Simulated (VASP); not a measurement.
# Cs2Se (P-3m1): band edges, masses and strain, part 3 of 11

The runs below take Cs2Se at its given cell and follow the band edges through several levels. The start is a computed cell from the Materials Project.

VASP 6.6.1, plane waves and PAW; the level of theory is named at each step.

So far, least gap on mesh and path (eV): step 3 (bands on a dense mesh) 1.07.

## (5) Bands with spin-orbit coupling

This step: LDA, spin-orbit coupling; plane waves and PAW (Cs_sv, Se) (VASP 6.6.1).

Spin-orbit coupling can split and shift the band edges, more so for heavy elements, so the bands are solved again with spinors.

Contents of INCAR:

```
SYSTEM = Cs2Se
PREC = Accurate
ENCUT = 400
EDIFF = 1E-06
NELM = 100
ISMEAR = 0
SIGMA = 0.02
LREAL = .FALSE.
ALGO = Normal
GGA = CA
LNONCOLLINEAR = .TRUE.
MAGMOM = 0 0 0 0 0 0 0 0 0
NBANDS = 36
GGA_COMPAT = .FALSE.
LASPH = .TRUE.
LSORBIT = .TRUE.
LORBIT = 11
LWAVE = .FALSE.
LCHARG = .FALSE.
KPAR = 4
ISIF = 2
```

Contents of POSCAR:

```
Cs2Se
1.0
    5.5050069140      0.0000000000      0.0000000000
   -2.7525034570      4.7674758360      0.0000000000
    0.0000000000      0.0000000000      6.6264140000
Cs Se
2 1
Direct
    0.6666666670      0.3333333330      0.7857068537
    0.3333333330      0.6666666670      0.2142931463
    0.0000000000      0.0000000000      0.0000000000
```

Contents of KPOINTS:

```
Automatic mesh
0
Gamma
6 6 4
0 0 0
```

Contents of KPOINTS_OPT:

```
Line mode
16
Line-mode
Reciprocal
  0.00000000   0.00000000   0.00000000 GAMMA
  0.50000000   0.00000000   0.00000000 M

  0.50000000   0.00000000   0.00000000 M
  0.33333333   0.33333333   0.00000000 K

  0.33333333   0.33333333   0.00000000 K
  0.00000000   0.00000000   0.00000000 GAMMA

  0.00000000   0.00000000   0.00000000 GAMMA
  0.00000000   0.00000000   0.50000000 A

  0.00000000   0.00000000   0.50000000 A
  0.50000000   0.00000000   0.50000000 L

  0.50000000   0.00000000   0.50000000 L
  0.33333333   0.33333333   0.50000000 H

  0.33333333   0.33333333   0.50000000 H
  0.00000000   0.00000000   0.50000000 A

  0.50000000   0.00000000   0.50000000 L
  0.50000000   0.00000000   0.00000000 M

  0.33333333   0.33333333   0.00000000 K
  0.33333333   0.33333333   0.50000000 H
```

The projector-augmented-wave data sets are Cs_sv and Se (LDA family, release 64).

Started as:

```sh
> mpirun -np 4 vasp_ncl
```

The log of the run:

```text
[... set-up lines as in an earlier step ...]
 entering main loop
       N       E                     dE             d eps       ncg     rms          rms(c)
DAV:   1     0.151079325332E+03    0.15108E+03   -0.76297E+03  1728   0.856E+02
DAV:   2     0.584510112571E+01   -0.14523E+03   -0.13870E+03  2316   0.177E+02
DAV:   3    -0.110544614347E+02   -0.16900E+02   -0.16839E+02  2216   0.661E+01
DAV:   4    -0.113455057615E+02   -0.29104E+00   -0.29080E+00  2084   0.104E+01
DAV:   5    -0.113492995539E+02   -0.37938E-02   -0.37924E-02  2176   0.114E+00    0.378E+00
DAV:   6    -0.971171923569E+01    0.16376E+01   -0.27348E+00  1900   0.595E+00    0.197E+00
DAV:   7    -0.945049248198E+01    0.26123E+00   -0.10704E+00  2144   0.388E+00    0.117E+00
DAV:   8    -0.942806755982E+01    0.22425E-01   -0.12753E-01  2140   0.152E+00    0.713E-01
DAV:   9    -0.941680024112E+01    0.11267E-01   -0.24556E-02  1940   0.836E-01    0.325E-01
DAV:  10    -0.941804443228E+01   -0.12442E-02   -0.38204E-02  2128   0.695E-01    0.242E-01
DAV:  11    -0.941898057194E+01   -0.93614E-03   -0.24610E-02  1924   0.702E-01    0.178E-01
DAV:  12    -0.941704585946E+01    0.19347E-02   -0.38260E-03  1856   0.315E-01    0.461E-02
DAV:  13    -0.941701643354E+01    0.29426E-04   -0.10429E-03  1968   0.104E-01    0.229E-02
DAV:  14    -0.941703026357E+01   -0.13830E-04   -0.46580E-05  1908   0.346E-02    0.774E-03
DAV:  15    -0.941703141847E+01   -0.11549E-05   -0.14244E-05  2208   0.152E-02    0.524E-03
DAV:  16    -0.941703047503E+01    0.94345E-06   -0.12764E-06  1532   0.651E-03
   1 F= -.94170305E+01 E0= -.94170305E+01  d E =-.762262E-31  mag=    -0.0000    -0.0000     0.0000
 Start KPOINTS_OPT (optional k-point list driver)
k-point batch [1-24\144]
       N       E                     dE             ncg
DAV:   1    -0.124742543339E+04   -0.76823E+04     1728
DAV:   2    -0.459812947854E+04   -0.33507E+04     2284
DAV:   3    -0.500643396672E+04   -0.40830E+03     2188
DAV:   4    -0.501412762841E+04   -0.76937E+01     2120
DAV:   5    -0.501424383721E+04   -0.11621E+00     2152
DAV:   6    -0.501424739016E+04   -0.35530E-02     2132
DAV:   7    -0.501424754698E+04   -0.15682E-03     2104
DAV:   8    -0.501424755502E+04   -0.80362E-05     1748
DAV:   9    -0.501424755540E+04   -0.37846E-06     1444
[...]
k-point batch [121-144\144]
       N       E                     dE             ncg
DAV:   1    -0.134982104839E+04   -0.13096E+05     1728
DAV:   2    -0.461469279413E+04   -0.32649E+04     2280
DAV:   3    -0.499712448897E+04   -0.38243E+03     2176
DAV:   4    -0.500402785089E+04   -0.69034E+01     2056
DAV:   5    -0.500413762227E+04   -0.10977E+00     2168
DAV:   6    -0.500414121780E+04   -0.35955E-02     2160
DAV:   7    -0.500414138435E+04   -0.16655E-03     2148
DAV:   8    -0.500414139320E+04   -0.88510E-05     1760
DAV:   9    -0.500414139362E+04   -0.42161E-06     1524
```

It took 4.1 min on 4 MPI ranks of Intel Xeon Platinum 8488C (Sapphire Rapids), shared host; peak memory 2.2 GiB; 15 min of CPU time.

Parts of OUTCAR (step 5):

```text
   k-points           NKPTS =     24   k-points in BZ     NKDIM =     24   number of bands    NBANDS=     36

   NELECT =      24.0000    total number of electrons

 E-fermi :   0.1761

 k-point     1 :       0.0000    0.0000    0.0000
  band No.  band energies     occupation
    ...
     20      -0.7044      1.00000
     21      -0.4639      1.00000
     22      -0.4639      1.00000
     23      -0.3496      1.00000
     24      -0.3496      1.00000
     25       1.0498      0.00000
     26       1.0498      0.00000
     27       3.7172      0.00000
     28       3.7172      0.00000
     29       4.1988      0.00000
    ...

  Total       -0.8962277     -0.8962277     -0.3718401     -0.0000000     -0.0000000      0.0000000
  in kB       -8.2566526     -8.2566526     -3.4256407     -0.0000000     -0.0000000      0.0000000
  external PRESSURE =      -6.6463153 kB  Pullay stress =       0.0000000 kB

 POSITION                                       TOTAL-FORCE (eV/Angst)
 -----------------------------------------------------------------------------------
      2.75250      1.58916      5.20642         0.000000     -0.000000     -0.003431
     -0.00000      3.17832      1.42000        -0.000000      0.000000      0.003431
      0.00000      0.00000      0.00000         0.000000      0.000000      0.000000
 -----------------------------------------------------------------------------------
    total drift:                               -0.000000      0.000000     -0.000000

  FREE ENERGIE OF THE ION-ELECTRON SYSTEM (eV)
  ---------------------------------------------------
  free  energy   TOTEN  =        -9.4170304750 eV

  energy  without entropy=       -9.4170304750  energy(sigma->0) =       -9.41703048

 Spin-Orbit-Coupling matrix elements
 Ion:    1  E_soc:     -0.3009486
 Ion:    2  E_soc:     -0.3009486
 Ion:    3  E_soc:     -0.0445456

 magnetization (x)
# of ion       s       p       d       tot
------------------------------------------
    1        0.000  -0.000   0.000  -0.000
    2        0.000  -0.000   0.000  -0.000
    3        0.000   0.000   0.000   0.000
--------------------------------------------------
tot          0.000  -0.000   0.000  -0.000

 magnetization (y)
# of ion       s       p       d       tot
------------------------------------------
    1        0.000   0.000   0.000   0.000
    2        0.000   0.000   0.000   0.000
    3        0.000   0.000  -0.000  -0.000
--------------------------------------------------
tot          0.000   0.000  -0.000   0.000

 magnetization (z)
# of ion       s       p       d       tot
------------------------------------------
    1        0.000   0.000   0.000   0.000
    2        0.000   0.000   0.000   0.000
    3        0.000   0.000  -0.000  -0.000
--------------------------------------------------
tot          0.000   0.000  -0.000  -0.000

[... 7 parts as in an earlier step ...]

[... 9 further parts left out ...]
```

Numbers from this step:

```yaml
scf_cycles: 16
bands: 36
free_energy_toten: -9.417 eV
fermi_energy: 0.1761 eV
pressure: -0.6646 GPa
least_gap_on_mesh_and_path: 1.033 eV
least_direct_gap_on_mesh_and_path: 1.399 eV
```

The spin moment in the PAW sphere vanishes on all atoms.

On-site spin-orbit energy by atom:

| atom | on-site spin-orbit energy (eV) |
| --- | --- |
| Cs1 | -0.301 |
| Cs2 | -0.301 |
| Se3 | -0.045 |

The electronic bands at the labelled points (eV, zero at the valence-band top; v1 is the highest filled band, c1 the lowest empty one):

| point | v4 | v3 | v2 | v1 | c1 | c2 | c3 | c4 |
| --- | --- | --- | --- | --- | --- | --- | --- | --- |
| Γ | -0.48 | -0.48 | -0.37 | -0.37 | 1.03 | 1.03 | 3.70 | 3.70 |
| 0.53 of the way | -0.36 | -0.36 | -0.23 | -0.23 | 1.95 | 1.95 | 2.88 | 2.88 |
| M | -0.21 | -0.21 | 0.00 | 0.00 | 2.55 | 2.55 | 2.75 | 2.75 |
| 0.53 of the way | -0.23 | -0.23 | -0.02 | -0.02 | 2.55 | 2.55 | 2.64 | 2.64 |
| K | -0.24 | -0.24 | -0.05 | -0.05 | 2.54 | 2.54 | 2.58 | 2.58 |
| 0.47 of the way | -0.39 | -0.39 | -0.15 | -0.15 | 2.11 | 2.11 | 2.81 | 2.81 |
| Γ | -0.48 | -0.48 | -0.37 | -0.37 | 1.03 | 1.03 | 3.70 | 3.70 |
| 0.47 of the way | -0.54 | -0.54 | -0.39 | -0.39 | 1.49 | 1.49 | 3.81 | 3.81 |
| A | -0.58 | -0.58 | -0.41 | -0.41 | 2.61 | 2.61 | 3.05 | 3.05 |
| 0.53 of the way | -0.37 | -0.37 | -0.27 | -0.27 | 2.57 | 2.57 | 3.28 | 3.28 |
| L | -0.19 | -0.19 | -0.06 | -0.06 | 2.71 | 2.71 | 3.17 | 3.17 |
| 0.53 of the way | -0.25 | -0.25 | -0.11 | -0.11 | 2.93 | 2.93 | 3.24 | 3.24 |
| H | -0.28 | -0.28 | -0.18 | -0.18 | 3.17 | 3.17 | 3.24 | 3.24 |
| 0.47 of the way | -0.42 | -0.42 | -0.20 | -0.20 | 2.63 | 2.63 | 3.35 | 3.35 |
| A | -0.58 | -0.58 | -0.41 | -0.41 | 2.61 | 2.61 | 3.05 | 3.05 |
| jump to L | -0.19 | -0.19 | -0.06 | -0.06 | 2.71 | 2.71 | 3.17 | 3.17 |
| 0.53 of the way | -0.20 | -0.20 | -0.03 | -0.03 | 2.68 | 2.68 | 2.84 | 2.84 |
| M | -0.21 | -0.21 | 0.00 | 0.00 | 2.55 | 2.55 | 2.75 | 2.75 |
| jump to K | -0.24 | -0.24 | -0.05 | -0.05 | 2.54 | 2.54 | 2.58 | 2.58 |
| 0.53 of the way | -0.26 | -0.26 | -0.12 | -0.12 | 2.82 | 2.82 | 2.87 | 2.87 |
| H | -0.28 | -0.28 | -0.18 | -0.18 | 3.17 | 3.17 | 3.24 | 3.24 |

Of the projections kept (Cs, Se), the largest for each band there; the rest of the weight can lie on other orbitals:

| point | v4 | v3 | v2 | v1 | c1 | c2 | c3 | c4 |
| --- | --- | --- | --- | --- | --- | --- | --- | --- |
| Γ | Se 0.90 | Se 0.90 | Se 0.87 | Se 0.87 | Cs 0.69 | Cs 0.69 | Se 0.53 | Se 0.53 |
| M | Se 0.86 | Se 0.86 | Se 0.89 | Se 0.89 | Cs 0.97 | Cs 0.97 | Cs 0.61 | Cs 0.61 |
| K | Se 0.85 | Se 0.85 | Se 0.91 | Se 0.91 | Cs 0.86 | Cs 0.86 | Cs 0.89 | Cs 0.89 |
| Γ | Se 0.90 | Se 0.90 | Se 0.87 | Se 0.87 | Cs 0.69 | Cs 0.69 | Se 0.53 | Se 0.53 |
| A | Se 0.89 | Se 0.89 | Se 0.88 | Se 0.88 | Se 0.54 | Se 0.54 | Cs 0.63 | Cs 0.63 |
| L | Se 0.86 | Se 0.86 | Se 0.87 | Se 0.87 | Cs 0.93 | Cs 0.93 | Cs 0.74 | Cs 0.74 |

## (6) Effective masses with spin-orbit coupling

The masses are taken again with the coupling, at the edges of the step before.

Changes to INCAR since step 5:

```diff
@@ -3,3 +3,3 @@
 ENCUT = 400
-EDIFF = 1E-06
+EDIFF = 1E-08
 NELM = 100
@@ -20,2 +20 @@
 KPAR = 4
-ISIF = 2
```

POSCAR is that of step 5.

KPOINTS is that of step 5.

Contents of KPOINTS_OPT:

```
points round the band edges
26
Reciprocal
  0.5000000000  -0.0000000000   0.0000000000 1
  0.0000000000   0.0000000000   0.0000000000 1
  0.4929908075   0.0035045962   0.0000000000 1
  0.5070091925  -0.0035045962   0.0000000000 1
  0.5000000000  -0.0060701388   0.0000000000 1
  0.5000000000   0.0060701388   0.0000000000 1
  0.5000000000   0.0000000000  -0.0084370123 1
  0.5000000000   0.0000000000   0.0084370123 1
  0.4737155281   0.0131422359   0.0000000000 1
  0.5262844719  -0.0131422359   0.0000000000 1
  0.5000000000  -0.0227630204   0.0000000000 1
  0.5000000000   0.0227630204   0.0000000000 1
  0.5000000000   0.0000000000  -0.0316387963 1
  0.5000000000   0.0000000000   0.0316387963 1
 -0.0070091925   0.0035045962   0.0000000000 1
  0.0070091925  -0.0035045962   0.0000000000 1
  0.0000000000  -0.0060701388   0.0000000000 1
  0.0000000000   0.0060701388   0.0000000000 1
  0.0000000000   0.0000000000  -0.0084370123 1
  0.0000000000   0.0000000000   0.0084370123 1
 -0.0262844719   0.0131422359   0.0000000000 1
  0.0262844719  -0.0131422359   0.0000000000 1
  0.0000000000  -0.0227630204   0.0000000000 1
  0.0000000000   0.0227630204   0.0000000000 1
  0.0000000000   0.0000000000  -0.0316387963 1
  0.0000000000   0.0000000000   0.0316387963 1
```

Started as:

```sh
> mpirun -np 4 vasp_ncl
```

The log of the run:

```text
[... set-up lines as in an earlier step ...]
 entering main loop
       N       E                     dE             d eps       ncg     rms          rms(c)
[... 14 cycles as in an earlier step ...]
DAV:  15    -0.941703141849E+01   -0.11549E-05   -0.14245E-05  2216   0.152E-02    0.524E-03
DAV:  16    -0.941703047712E+01    0.94137E-06   -0.12962E-06  1896   0.651E-03    0.428E-03
DAV:  17    -0.941702938859E+01    0.10885E-05   -0.43410E-06  2040   0.854E-03    0.965E-04
DAV:  18    -0.941702943339E+01   -0.44802E-07   -0.47231E-07  1884   0.317E-03    0.112E-03
DAV:  19    -0.941702944235E+01   -0.89603E-08   -0.45015E-08  1836   0.896E-04
   1 F= -.94170294E+01 E0= -.94170294E+01  d E =-.278692E-31  mag=     0.0000    -0.0000    -0.0000
 Start KPOINTS_OPT (optional k-point list driver)
k-point batch [1-24\26]
       N       E                     dE             ncg
DAV:   1    -0.122663610879E+04   -0.70201E+04     1728
DAV:   2    -0.459428170734E+04   -0.33676E+04     2256
DAV:   3    -0.500760699719E+04   -0.41333E+03     2156
DAV:   4    -0.501548508059E+04   -0.78781E+01     2160
DAV:   5    -0.501560457596E+04   -0.11950E+00     2152
DAV:   6    -0.501560767018E+04   -0.30942E-02     2152
DAV:   7    -0.501560780154E+04   -0.13137E-03     2136
DAV:   8    -0.501560780817E+04   -0.66232E-05     2160
DAV:   9    -0.501560780853E+04   -0.36255E-06     1732
DAV:  10    -0.501560780855E+04   -0.19120E-07     1744
DAV:  11    -0.501560780855E+04   -0.74397E-09     1372
k-point batch [25-26\26]
       N       E                     dE             ncg
DAV:   1     0.536849449968E+04   -0.12629E+03      144
DAV:   2     0.508555601223E+04   -0.28294E+03      204
DAV:   3     0.505306200797E+04   -0.32494E+02      164
DAV:   4     0.505247313779E+04   -0.58887E+00      192
DAV:   5     0.505246440116E+04   -0.87366E-02      176
DAV:   6     0.505246415015E+04   -0.25101E-03      184
DAV:   7     0.505246414000E+04   -0.10146E-04      168
DAV:   8     0.505246413953E+04   -0.47595E-06      184
DAV:   9     0.505246413950E+04   -0.23548E-07      144
DAV:  10     0.505246413950E+04   -0.15216E-08      152
```

The job ended after 2.3 min (4 MPI ranks; peak memory 2.2 GiB; 8.7 min of CPU time).

OUTCAR, selected parts (step 6):

```text
   NELECT =      24.0000    total number of electrons

 E-fermi :   0.1763

 k-point     1 :       0.0000    0.0000    0.0000
  band No.  band energies     occupation
    ...
     20      -0.7055      1.00000
     21      -0.4649      1.00000
     22      -0.4649      1.00000
     23      -0.3506      1.00000
     24      -0.3506      1.00000
     25       1.0499      0.00000
     26       1.0499      0.00000
     27       3.7170      0.00000
     28       3.7170      0.00000
     29       4.1989      0.00000
    ...

  Total       -0.8917996     -0.8917996     -0.3609603      0.0000000      0.0000000     -0.0000000
  in kB       -8.2158577     -8.2158577     -3.3254094      0.0000000      0.0000000     -0.0000000
  external PRESSURE =      -6.5857082 kB  Pullay stress =       0.0000000 kB

 POSITION                                       TOTAL-FORCE (eV/Angst)
 -----------------------------------------------------------------------------------
      2.75250      1.58916      5.20642        -0.000000     -0.000000     -0.002903
     -0.00000      3.17832      1.42000        -0.000000      0.000000      0.002903
      0.00000      0.00000      0.00000         0.000000      0.000000      0.000000
 -----------------------------------------------------------------------------------
    total drift:                               -0.000000      0.000000     -0.000000

  FREE ENERGIE OF THE ION-ELECTRON SYSTEM (eV)
  ---------------------------------------------------
  free  energy   TOTEN  =        -9.4170294424 eV

  energy  without entropy=       -9.4170294424  energy(sigma->0) =       -9.41702944

 Spin-Orbit-Coupling matrix elements
 Ion:    1  E_soc:     -0.3009488
 Ion:    2  E_soc:     -0.3009488
 Ion:    3  E_soc:     -0.0445470

 magnetization (x)
# of ion       s       p       d       tot
------------------------------------------
    1        0.000   0.000  -0.000  -0.000
    2        0.000   0.000  -0.000   0.000
    3        0.000  -0.000  -0.000  -0.000
--------------------------------------------------
tot          0.000   0.000  -0.000  -0.000

 magnetization (y)
# of ion       s       p       d       tot
------------------------------------------
    1       -0.000   0.000   0.000   0.000
    2       -0.000   0.000   0.000   0.000
    3       -0.000   0.000   0.000  -0.000
--------------------------------------------------
tot         -0.000   0.000   0.000   0.000

 magnetization (z)
# of ion       s       p       d       tot
------------------------------------------
    1        0.000   0.000   0.000   0.000
    2        0.000   0.000   0.000   0.000
    3       -0.000   0.000   0.000  -0.000
--------------------------------------------------
tot         -0.000   0.000   0.000  -0.000

[... 8 parts as in an earlier step ...]

[... 9 further parts left out ...]
```

Numbers from this step:

| Quantity | Value |
| --- | --- |
| SCF cycles | 19 |
| Fermi energy | 0.1763 eV |
| pressure | -0.6586 GPa |

The spin moment in the PAW sphere vanishes on all atoms.

On-site spin-orbit energy by atom:

| atom | on-site spin-orbit energy (eV) |
| --- | --- |
| Cs1 | -0.301 |
| Cs2 | -0.301 |
| Se3 | -0.045 |

Central differences; holes have negative curvature. Effective masses along the Cartesian axes:

| edge | band from the gap | direction | step (Å⁻¹) | mass (electron masses) |
| --- | --- | --- | --- | --- |
| VBM | -1 | x | 0.008 | -1.445 |
| VBM | -2 | x | 0.008 | -1.445 |
| VBM | -1 | y | 0.008 | -3.055 |
| VBM | -2 | y | 0.008 | -3.055 |
| VBM | -1 | z | 0.008 | -4.355 |
| VBM | -2 | z | 0.008 | -4.355 |
| VBM | -1 | x | 0.03 | -1.451 |
| VBM | -2 | x | 0.03 | -1.451 |
| VBM | -1 | y | 0.03 | -3.079 |
| VBM | -2 | y | 0.03 | -3.079 |
| VBM | -1 | z | 0.03 | -4.259 |
| VBM | -2 | z | 0.03 | -4.259 |
| CBM | 1 | x | 0.008 | 0.3237 |
| CBM | 2 | x | 0.008 | 0.3237 |
| CBM | 1 | y | 0.008 | 0.3237 |
| CBM | 2 | y | 0.008 | 0.3237 |
| CBM | 1 | z | 0.008 | 0.3722 |
| CBM | 2 | z | 0.008 | 0.3722 |
| CBM | 1 | x | 0.03 | 0.3254 |
| CBM | 2 | x | 0.03 | 0.3254 |
| CBM | 1 | y | 0.03 | 0.3254 |
| CBM | 2 | y | 0.03 | 0.3254 |
| CBM | 1 | z | 0.03 | 0.3731 |
| CBM | 2 | z | 0.03 | 0.3731 |

[end of part 3 of 11]

[Lines on the potential files, build, host, timing and source positions are cut from VASP's logs without a mark.]

[Logs are printed without paths, hosts, clocks, repeated set-up lines and the standing remarks that a program may print on its own settings, such as how far it seeks lower states.]

[Hosts, paths, dates, database ids (printed as entryN), source tags and the programs' standing remarks are cut or masked in the printed files.]

[In band tables of VASP the shares of atoms and orbitals are scaled to a sum of 1 inside the atoms' spheres.]

[Gaps and slopes under strain along one axis are those of the sampled path and mesh points; where strain splits equal valleys, another of them can be the edge.]
